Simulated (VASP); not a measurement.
# Si31C31N (a cell with a defect) in VASP: electric field gradients with HSE06

Aim: the electric field gradients of Si31C31N (a cell with a defect) with HSE06.

Everything below comes from runs of VASP 6.6.1. Logs are shortened: lines on timing, memory, paths and dates and some standing lists are left out, and cuts for length are marked.

**1. The cell of the first run**

The cell holds a defect, 63 atoms: a = 8.759 Å, b = 8.759 Å, c = 8.759 Å, α = 90.00°, β = 90.00°, γ = 90.00°.

**2. Electric field gradients, HSE06, collinear spin**

File POSCAR:

```
Si31C31N
1.0
    8.7594568000      0.0000000000      0.0000000000
    0.0000000000      0.0000000000     -8.7594568000
    0.0000000000      8.7594568000      0.0000000000
Si C N
31 31 1
Direct
   -0.0001060000     -0.0002205110      0.0001829200
    0.0003126320      0.2503232310      0.2513221950
    0.2504335080      0.0001769070      0.2513239350
    0.2498517780      0.2497279180      0.0005102610
    0.0002392520      0.0001035630      0.5002448960
   -0.0004316160      0.2497312800      0.7502290540
    0.2498507130     -0.0005648140      0.7502289110
    0.2515997910      0.2514995680      0.5054063090
    0.0002383510      0.4997274430     -0.0001488640
    0.0011791930      0.7499397170      0.2500312920
    0.2528819290      0.5002576750      0.2519746220
    0.2504395290      0.7486467610     -0.0002212090
    0.0000500670      0.4999723100      0.4999975880
    0.0003022090      0.7486444920      0.7496449130
    0.2516042610      0.4945730000      0.7484755030
    0.2528944400      0.7479850790      0.4997239970
    0.4998440370      0.0001120320     -0.0001401360
    0.5003198490      0.2527410680      0.2519528190
    0.7500706700      0.0010600100      0.2500185830
    0.7487583790      0.2503286110     -0.0002280140
    0.5000909340     -0.0000579250      0.4999940170
    0.4946846060      0.2514933220      0.7484792950
    0.7487717330      0.0001784290      0.7496455440
    0.7481379160      0.2527321400      0.4997614600
    0.5000833130      0.4999808050      0.0000327280
    0.5007859420      0.7490276280      0.2509654870
    0.7491559870      0.5006962310      0.2509219630
    0.7500585470      0.7499537120     -0.0010938610
    0.5003571280      0.7480075530      0.7472079490
    0.7481021120      0.5002351620      0.7472166510
    0.7491203860      0.7490139590      0.4992894300
    0.1249382940      0.1248335130      0.1257789300
    0.1274467460      0.3749820370      0.3776592820
    0.3750929540      0.1273313750      0.3776488610
    0.3748340750      0.3747233870      0.1247233640
    0.1242640910      0.1241476740      0.6254127030
    0.1242648800      0.3745512170      0.8758035860
    0.3746621080      0.1241552490      0.8758218990
    0.1249652390      0.6240690580      0.1244535490
    0.1249678480      0.8755097200      0.3758868670
    0.3669678430      0.6355185150      0.3644526500
    0.3755398050      0.8758301790      0.1241188950
    0.1274457530      0.6223208460      0.6249836490
    0.1249445980      0.8741891290      0.8751376490
    0.3750956380      0.6223084890      0.8726217200
    0.3748277480      0.8752550740      0.6252451700
    0.6241977860      0.1248420230      0.1244431850
    0.6356961310      0.3667714940      0.3643845630
    0.8756243340      0.1248528650      0.3758936520
    0.8759569080      0.3754246270      0.1241256250
    0.6224177390      0.1273392520      0.6249913410
    0.6224257270      0.3749794340      0.8726311390
    0.8743058380      0.1248276360      0.8751343440
    0.8753476770      0.3747299830      0.6252497580
    0.6256335670      0.6255239370      0.1239070230
    0.6256356470      0.8760640650      0.3744492110
    0.8761741730      0.6255277790      0.3744472860
    0.8751389360      0.8750282830      0.1249395990
    0.6356399810      0.6355365230      0.6331313390
    0.6241813700      0.8755038330      0.8751032290
    0.8756208350      0.6240721380      0.8751144870
    0.8759493230      0.8758399360      0.6245408020
    0.3591700440      0.3590302300      0.6409152230
```

File INCAR.step1:

```
SYSTEM = Si31C31N
  PREC = Accurate
  ENCUT = 520
  ISMEAR = -1
  SIGMA = 0.01
  LREAL = Auto
  LASPH = .True.
  NELM = 150
  ALGO = Normal
  ISIF = 2
  LWAVE = .True.
  LCHARG = .False.
  ISPIN = 2
  MAGMOM = 0 0 0 0 0 0 0 0 0 0 0 0 0 0 0 0 0 0 0 0 0 0 0 0 0 0 0 0 0 0 0 0 0 0 0 0 0 0 0.03 0.03 0.35 0.02 0 0 0 0 0.03 0.35 0.03 0.02 0 0 0 0 0 0 0 0 0.35 0.03 0.03 0.02 0
  LORBIT = 11
  NUPDOWN = 2.0
  GGA = PE
  EDIFF = 1E-5
  NELECT = 254.0
  NBANDS = 168
  LUSENCCL = .False.
```

File INCAR.step2:

```
SYSTEM = Si31C31N
  PREC = Accurate
  ENCUT = 520
  EDIFF = 1E-8
  ISMEAR = -1
  SIGMA = 0.01
  LREAL = Auto
  LASPH = .True.
  NELM = 150
  ALGO = Normal
  ISIF = 2
  LWAVE = .False.
  LCHARG = .False.
  ISPIN = 2
  MAGMOM = 0 0 0 0 0 0 0 0 0 0 0 0 0 0 0 0 0 0 0 0 0 0 0 0 0 0 0 0 0 0 0 0 0 0 0 0 0 0 0.03 0.03 0.35 0.02 0 0 0 0 0.03 0.35 0.03 0.02 0 0 0 0 0 0 0 0 0.35 0.03 0.03 0.02 0
  LORBIT = 11
  NUPDOWN = 2.0
  GGA = PE
  LHFCALC = .True.
  HFSCREEN = 0.2079
  PRECFOCK = Fast
  LEFG = .True.
  ISTART = 1
  NELECT = 254.0
  NBANDS = 168
  LUSENCCL = .False.
```

File KPOINTS:

```
Automatic mesh
0
Gamma
  1 1 1
  0 0 0
```

Potentials or basis: VASP PAW PBE potentials, release 64 (Si, C, N).

Started as:

```
cat potpaw_PBE.64/Si/POTCAR potpaw_PBE.64/C/POTCAR potpaw_PBE.64/N/POTCAR > POTCAR
cp INCAR.step1 INCAR
mpirun -np 1 vasp_std > vasp.out
cp INCAR.step2 INCAR
mpirun -np 1 vasp_std > vasp.out
```

OUTCAR:

```text
SYSTEM = Si31C31N
   PREC = Accurate
   ENCUT = 520
   EDIFF = 1E-8
   ISMEAR = -1
   LREAL = Auto
   LASPH = .True.
   NELM = 150
   ISIF = 2
   ISPIN = 2
   LORBIT = 11
   NUPDOWN = 2.0
   GGA = PE
   LHFCALC = .True.
   HFSCREEN = 0.2079
   PRECFOCK = Fast
   ISTART = 1
   NELECT = 254.0

 ion  position               nearest neighbor table
   1  1.000  1.000  0.000-  58 1.89  53 1.90  44 1.90  32 1.90  19 3.09  28 3.09  10 3.10   6 3.10
                             4 3.10   7 3.10  23 3.11  14 3.11  12 3.11   3 3.11   2 3.11  20 3.11
   2  0.000  0.250  0.251-  49 1.90  32 1.90  50 1.90  33 1.91  13 3.09   5 3.09  19 3.09   3 3.10
                             4 3.10  24 3.10   9 3.10  27 3.11   1 3.11  11 3.11  20 3.12   8 3.13
   3  0.250  0.000  0.251-  40 1.89  32 1.90  42 1.90  34 1.91  21 3.09   5 3.09  10 3.09   2 3.10
                             4 3.10  16 3.10  17 3.10  26 3.11   1 3.11  18 3.11  12 3.12   8 3.13
   4  0.250  0.250  0.001-  35 1.89  38 1.90  32 1.90  37 1.90  22 3.08  15 3.08  17 3.09   9 3.09
                             1 3.10   2 3.10   3 3.10  25 3.10   6 3.10   7 3.10  18 3.11  11 3.11
   5  0.000  0.000  0.500-  62 1.89  36 1.89  40 1.89  49 1.89   3 3.09   2 3.09   7 3.09   6 3.09
                            10 3.10  19 3.10  14 3.10  23 3.10  31 3.11   8 3.11  24 3.13  16 3.13
   6  1.000  0.250  0.750-  54 1.89  53 1.90  37 1.90  36 1.90   8 3.08  15 3.08   5 3.09   9 3.09
                             1 3.10  23 3.10  20 3.10  13 3.10   4 3.10   7 3.10  24 3.11  30 3.11
   7  0.250  0.999  0.750-  46 1.89  44 1.90  36 1.90  38 1.90   8 3.08  22 3.08   5 3.09  17 3.09
                             1 3.10  12 3.10  14 3.10  21 3.10   4 3.10   6 3.10  29 3.11  16 3.11
   8  0.252  0.251  0.505-  63 1.78  36 1.90  33 1.90  34 1.90  15 3.01  22 3.01   6 3.08   7 3.08
                            13 3.10  21 3.10  18 3.11  11 3.11   5 3.11   2 3.13   3 3.13
   9  0.000  0.500  1.000-  50 1.89  37 1.89  39 1.89  61 1.89  12 3.09  14 3.09   4 3.09   6 3.09
[... 63 lines left out ...]
  50  0.876  0.375  0.124-   9 1.89  20 1.90   2 1.90  27 1.92
  51  0.622  0.127  0.625-  21 1.90  22 1.90  24 1.90  23 1.91
  52  0.622  0.375  0.873-  25 1.90  22 1.90  30 1.90  20 1.91
  53  0.874  0.125  0.875-   6 1.90  23 1.90   1 1.90  20 1.90
  54  0.875  0.375  0.625-   6 1.89  24 1.90  30 1.90  13 1.90
  55  0.626  0.626  0.124-  28 1.89  25 1.90  27 1.90  26 1.90
  56  0.626  0.876  0.374-  19 1.89  21 1.90  26 1.90  31 1.90
  57  0.876  0.626  0.374-  10 1.89  13 1.90  27 1.90  31 1.90
  58  0.875  0.875  0.125-   1 1.89  19 1.90  28 1.90  10 1.90
  59  0.636  0.636  0.633-  31 1.83  29 1.84  30 1.84
  60  0.624  0.876  0.875-  17 1.89  23 1.90  28 1.90  29 1.92
  61  0.876  0.624  0.875-   9 1.89  14 1.90  28 1.90  30 1.92
  62  0.876  0.876  0.625-   5 1.89  23 1.90  14 1.90  31 1.92
  63  0.359  0.359  0.641-   8 1.78  22 1.78  15 1.78

  LATTYP: Found a simple cubic cell.
 ALAT       =     8.7594568000

  Lattice vectors:

 A1 = (   8.7594568000,   0.0000000000,   0.0000000000)
 A2 = (   0.0000000000,   0.0000000000,  -8.7594568000)
 A3 = (   0.0000000000,   8.7594568000,   0.0000000000)

Analysis of symmetry for initial positions (statically):
=====================================================================
 Subroutine PRICEL returns:
 Original cell was already a primitive cell.

 Routine SETGRP: Setting up the symmetry group for a
 simple cubic supercell.

 Subroutine GETGRP returns: Found  1 space group operations
 (whereof  1 operations were pure point group operations)
 out of a pool of 48 trial point group operations.

The static configuration has the point symmetry C_1 .

Analysis of symmetry for dynamics (positions and initial velocities):
=====================================================================
 Subroutine PRICEL returns:
[... 571 lines left out ...]
    139      12.4443      0.00000
 [bands above 139 left out]

------------------------ aborting loop because EDIFF is reached ----------------------------------------

  FORCE on cell =-STRESS in cart. coord.  units (eV):
  Direction    XX          YY          ZZ          XY          YZ          ZX
  --------------------------------------------------------------------------------------
  -------------------------------------------------------------------------------------
  Total      -11.0635603    -11.0574497    -11.0516339     -3.6328743      3.6210174     -3.6314262
  in kB      -26.3738763    -26.3593096    -26.3454456     -8.6602300      8.6319649     -8.6567779
  external PRESSURE =     -26.3595438 kB  Pullay stress =       0.0000000 kB

 VOLUME and BASIS-vectors are now :
 -----------------------------------------------------------------------------
  energy-cutoff  :      520.00
  volume of cell :      672.10
      direct lattice vectors                 reciprocal lattice vectors
     8.759456800  0.000000000  0.000000000     0.114162330 -0.000000000  0.000000000
     0.000000000  0.000000000 -8.759456800     0.000000000  0.000000000 -0.114162330
     0.000000000  8.759456800  0.000000000    -0.000000000  0.114162330  0.000000000

 POSITION                                       TOTAL-FORCE (eV/Angst)
 -----------------------------------------------------------------------------------
      8.75853      0.00160     -8.75753         0.000324      0.000293     -0.001467
      0.00274      2.20145     -2.19270         0.010116     -0.026870     -0.004006
      2.19366      2.20146     -0.00155         0.003510     -0.029298     -0.013601
      2.18857      0.00447     -2.18748        -0.014029     -0.001725      0.010714
      0.00210      4.38187     -0.00091        -0.001985      0.034948     -0.002164
      8.75568      6.57160     -2.18751         0.001687      0.012796      0.012115
[... 55 lines left out ...]
      7.67284      5.47064     -7.67188        -0.017195      0.021586      0.021725
      3.14613      5.61407     -3.14491        -0.283515      0.283136      0.277820
 -----------------------------------------------------------------------------------
    total drift:                               -0.006246      0.007278      0.009713

  FREE ENERGIE OF THE ION-ELECTRON SYSTEM (eV)
  ---------------------------------------------------
  free  energy   TOTEN  =      -535.0393179482 eV

  energy  without entropy=     -535.0393179482  energy(sigma->0) =     -535.03931795

 Electric field gradients (V/A^2)
---------------------------------------------------------------------
 ion       V_xx      V_yy      V_zz      V_xy      V_xz      V_yz
---------------------------------------------------------------------
   1       0.002    -0.001    -0.001     0.871     0.863    -0.871
   2       0.310    -1.007     0.697     1.789    -0.210    -2.458
   3       0.694    -1.003     0.309     2.507    -0.175    -1.792
   4      -0.122     0.245    -0.123    -0.724     0.583     0.778
   5       2.167    -4.330     2.163     0.084     1.626    -0.046
   6       0.248    -0.116    -0.131    -0.746    -0.746    -0.581
[... 55 lines left out ...]
  62       0.388    -0.774     0.386     0.230     2.540    -0.226
  63       0.009    -0.002    -0.006    29.969    29.985   -29.987
---------------------------------------------------------------------

 Electric field gradients after diagonalization (V/A^2)
 (convention: |V_zz| > |V_xx| > |V_yy|)
----------------------------------------------------------------------
 ion       V_xx      V_yy      V_zz     asymmetry (V_yy - V_xx)/ V_zz
----------------------------------------------------------------------
   1       0.873     0.864    -1.737       0.005
   2       3.047     0.243    -3.290       0.853
   3       3.068     0.271    -3.339       0.838
   4       0.935     0.459    -1.394       0.342
   5       3.791     0.541    -4.332       0.750
   6       0.929     0.457    -1.386       0.340
[... 55 lines left out ...]
  62      -2.225    -0.702     2.927       0.520
  63      29.989    29.972   -59.961       0.000
----------------------------------------------------------------------

           NMR quadrupolar parameters

 Cq : quadrupolar parameter    Cq=e*Q*V_zz/h
 eta: asymmetry parameters     (V_yy - V_xx)/ V_zz
 Q  : nuclear electric quadrupole moment in mb (millibarn)
----------------------------------------------------------------------
 ion       Cq(MHz)       eta       Q (mb)
----------------------------------------------------------------------
   1      -0.004       0.005       1.000
   2      -0.008       0.853       1.000
   3      -0.008       0.838       1.000
   4      -0.003       0.342       1.000
   5      -0.010       0.750       1.000
   6      -0.003       0.340       1.000
[... 55 lines left out ...]
  62       0.007       0.520       1.000
  63      -0.145       0.000       1.000
----------------------------------------------------------------------

 total charge

# of ion       s       p       d       tot
------------------------------------------
    1        0.710   0.980   0.000   1.690
    2        0.710   0.973   0.000   1.683
    3        0.710   0.973   0.000   1.683
    4        0.711   0.983   0.000   1.693
    5        0.716   0.993   0.000   1.708
    6        0.711   0.983   0.000   1.693
[... 55 lines left out ...]
   62        0.832   1.703   0.000   2.535
   63        1.219   2.667   0.000   3.886
--------------------------------------------------
tot         49.105  85.836   0.000 134.942

 magnetization (x)

# of ion       s       p       d       tot
------------------------------------------
    1       -0.000  -0.000   0.000  -0.000
    2       -0.000  -0.001   0.000  -0.001
    3       -0.000  -0.001   0.000  -0.001
    4       -0.000  -0.000   0.000  -0.000
    5       -0.001   0.007   0.000   0.006
    6       -0.000  -0.000   0.000  -0.000
[... 55 lines left out ...]
   62        0.002   0.012   0.000   0.014
   63       -0.001   0.001   0.000   0.000
--------------------------------------------------
tot          0.063   0.984   0.000   1.047
```

It took 10 min on 1 × NVIDIA H100 80GB with 1 thread of AMD EPYC 7R13 (Zen 3), shared host; peak memory 1.8 GiB.

Results:

* Free energy: -535.0393 eV
* Largest force: 0.488 eV/Å
* Net moment: 2.00 μB per cell
* Site moments: Si -0.00, +0.01, -0.01 (each value once); C +0.00, +0.03, +0.30, +0.01, -0.00 (each value once); N +0.00 μB
* Largest electric field gradient by atom: Si -1.7, -3.3, -1.4, -4.3, -1.5, +17.8, +2.6, -21.3, +17.9, +2.5, -21.2, -22.4, -22.3 (each value once); C +0.8, +3.4, +0.9, -1.9, +1.6, +25.3, +2.9, +25.4, -0.9, +1.1, -0.4 (each value once); N -60.0 V/Å²
* Valence electrons inside the program's atomic spheres: Si 1.69, 1.68, 1.71, 1.66, 1.70 (each value once); C 2.54, 2.55, 2.49 (each value once); N 3.89

Forces in eV/Å, atoms in the order of the input:
```
Si   0.000  0.000 -0.001
Si   0.010 -0.027 -0.004
Si   0.004 -0.029 -0.014
Si  -0.014 -0.002  0.011
Si  -0.002  0.035 -0.002
Si   0.002  0.013  0.012
Si  -0.013  0.013 -0.006
Si   0.066  0.085 -0.062
Si  -0.002 -0.002  0.037
Si  -0.037  0.000  0.000
Si   0.019  0.019  0.053
Si   0.003 -0.013 -0.026
Si   0.028  0.003  0.002
Si   0.011 -0.004 -0.027
Si   0.066 -0.066  0.089
Si   0.017  0.051  0.017
Si  -0.038 -0.003 -0.001
Si  -0.044  0.019 -0.020
Si  -0.005  0.003  0.037
Si   0.029 -0.011 -0.002
Si  -0.005  0.004 -0.029
Si  -0.087 -0.064 -0.063
Si   0.025 -0.003 -0.014
Si  -0.022  0.045 -0.022
Si  -0.003 -0.030  0.005
Si  -0.005 -0.060 -0.055
Si   0.055 -0.054  0.009
Si  -0.003  0.037  0.004
Si  -0.052 -0.021  0.020
Si  -0.018 -0.021  0.049
Si   0.059  0.006 -0.058
C    0.008  0.004 -0.006
C    0.023  0.002 -0.006
C    0.001  0.005 -0.022
C   -0.002  0.049  0.000
C    0.031  0.031 -0.032
C    0.032 -0.031  0.029
C   -0.027 -0.031 -0.030
C    0.017  0.011 -0.078
C    0.016 -0.075  0.012
C   -0.236 -0.167 -0.167
C   -0.020  0.022  0.019
C    0.023 -0.005  0.004
C    0.007 -0.008  0.006
C    0.004 -0.020  0.001
C    0.001 -0.001  0.053
C    0.073  0.013 -0.017
C    0.168 -0.165  0.236
C   -0.007 -0.076 -0.014
C   -0.017  0.018  0.021
C    0.000 -0.003 -0.020
C   -0.004 -0.021 -0.005
C   -0.005 -0.009 -0.010
C   -0.047  0.002  0.003
C    0.020  0.060 -0.020
C    0.020 -0.019  0.059
C   -0.058 -0.018 -0.017
C    0.003 -0.002 -0.004
C    0.168  0.238 -0.164
C    0.077 -0.013  0.008
C   -0.010 -0.016 -0.077
C   -0.017  0.022  0.022
N   -0.284  0.283  0.278
```

Electric field gradients, principal values (V/Å²):
```
 atom    least   middle  greatest (by size)
 1 Si    0.864    0.873              -1.737
 2 Si    0.243    3.047              -3.290
 3 Si    0.271    3.068              -3.339
 4 Si    0.459    0.935              -1.394
 5 Si    0.541    3.791              -4.332
 6 Si    0.457    0.929              -1.386
 7 Si    0.527    0.943              -1.470
 8 Si   -6.136  -11.690              17.826
 9 Si    0.568    3.764              -4.332
10 Si   -0.608   -1.947               2.555
11 Si    7.556   13.751             -21.307
12 Si    0.226    3.081              -3.308
13 Si    0.210    1.161              -1.371
14 Si    0.253    3.053              -3.306
15 Si   -6.193  -11.715              17.908
16 Si    7.521   13.821             -21.342
17 Si    0.572    3.762              -4.334
18 Si    7.437   13.821             -21.258
19 Si   -0.599   -1.897               2.496
20 Si    0.259    3.046              -3.305
21 Si    0.226    1.172              -1.398
22 Si   -6.169  -11.691              17.859
23 Si    0.211    3.113              -3.324
24 Si    7.457   13.750             -21.207
25 Si    0.215    1.188              -1.403
26 Si    7.950   14.451             -22.401
27 Si    7.896   14.420             -22.316
28 Si   -0.589   -1.911               2.501
29 Si    7.550   13.725             -21.275
30 Si    7.495   13.766             -21.260
31 Si    7.938   14.480             -22.418
 32 C   -0.306   -0.491               0.797
 33 C   -1.407   -1.991               3.398
 34 C   -1.413   -1.993               3.406
 35 C   -0.001   -0.917               0.918
 36 C    0.298    1.645              -1.943
 37 C    0.303    1.639              -1.942
 38 C    0.302    1.641              -1.943
 39 C   -0.436   -1.202               1.638
 40 C   -0.443   -1.198               1.641
 41 C  -11.689  -13.568              25.257
 42 C   -0.702   -2.229               2.931
 43 C   -1.412   -1.991               3.403
 44 C   -0.303   -0.494               0.797
 45 C   -1.411   -1.991               3.402
 46 C   -0.005   -0.913               0.918
 47 C   -0.444   -1.197               1.640
 48 C  -11.750  -13.622              25.372
 49 C   -0.445   -1.191               1.636
 50 C   -0.701   -2.230               2.930
 51 C   -1.409   -1.994               3.403
 52 C   -1.413   -1.987               3.400
 53 C   -0.303   -0.492               0.794
 54 C    0.000   -0.921               0.921
 55 C   -0.358   -0.774               1.132
 56 C   -0.354   -0.777               1.131
 57 C   -0.357   -0.775               1.132
 58 C    0.214    0.223              -0.437
 59 C  -11.704  -13.587              25.291
 60 C   -0.437   -1.190               1.627
 61 C   -0.443   -1.199               1.642
 62 C   -0.702   -2.225               2.927
 63 N   29.972   29.989             -59.961
```

Caveat: the k points lie up to 0.72 Å⁻¹ apart; the cell carries a net charge on a neutralising background, which shifts energy and pressure; the cell is charged against a uniform background, so pressure and absolute levels hang on convention; without QUAD_EFG the Cq values of the log hold for a quadrupole moment of 1 mb, not for the nuclei; the PAW data sets were made with another functional, which shifts forces and pressure a little; the total moment is fixed, so each spin has its own Fermi level.
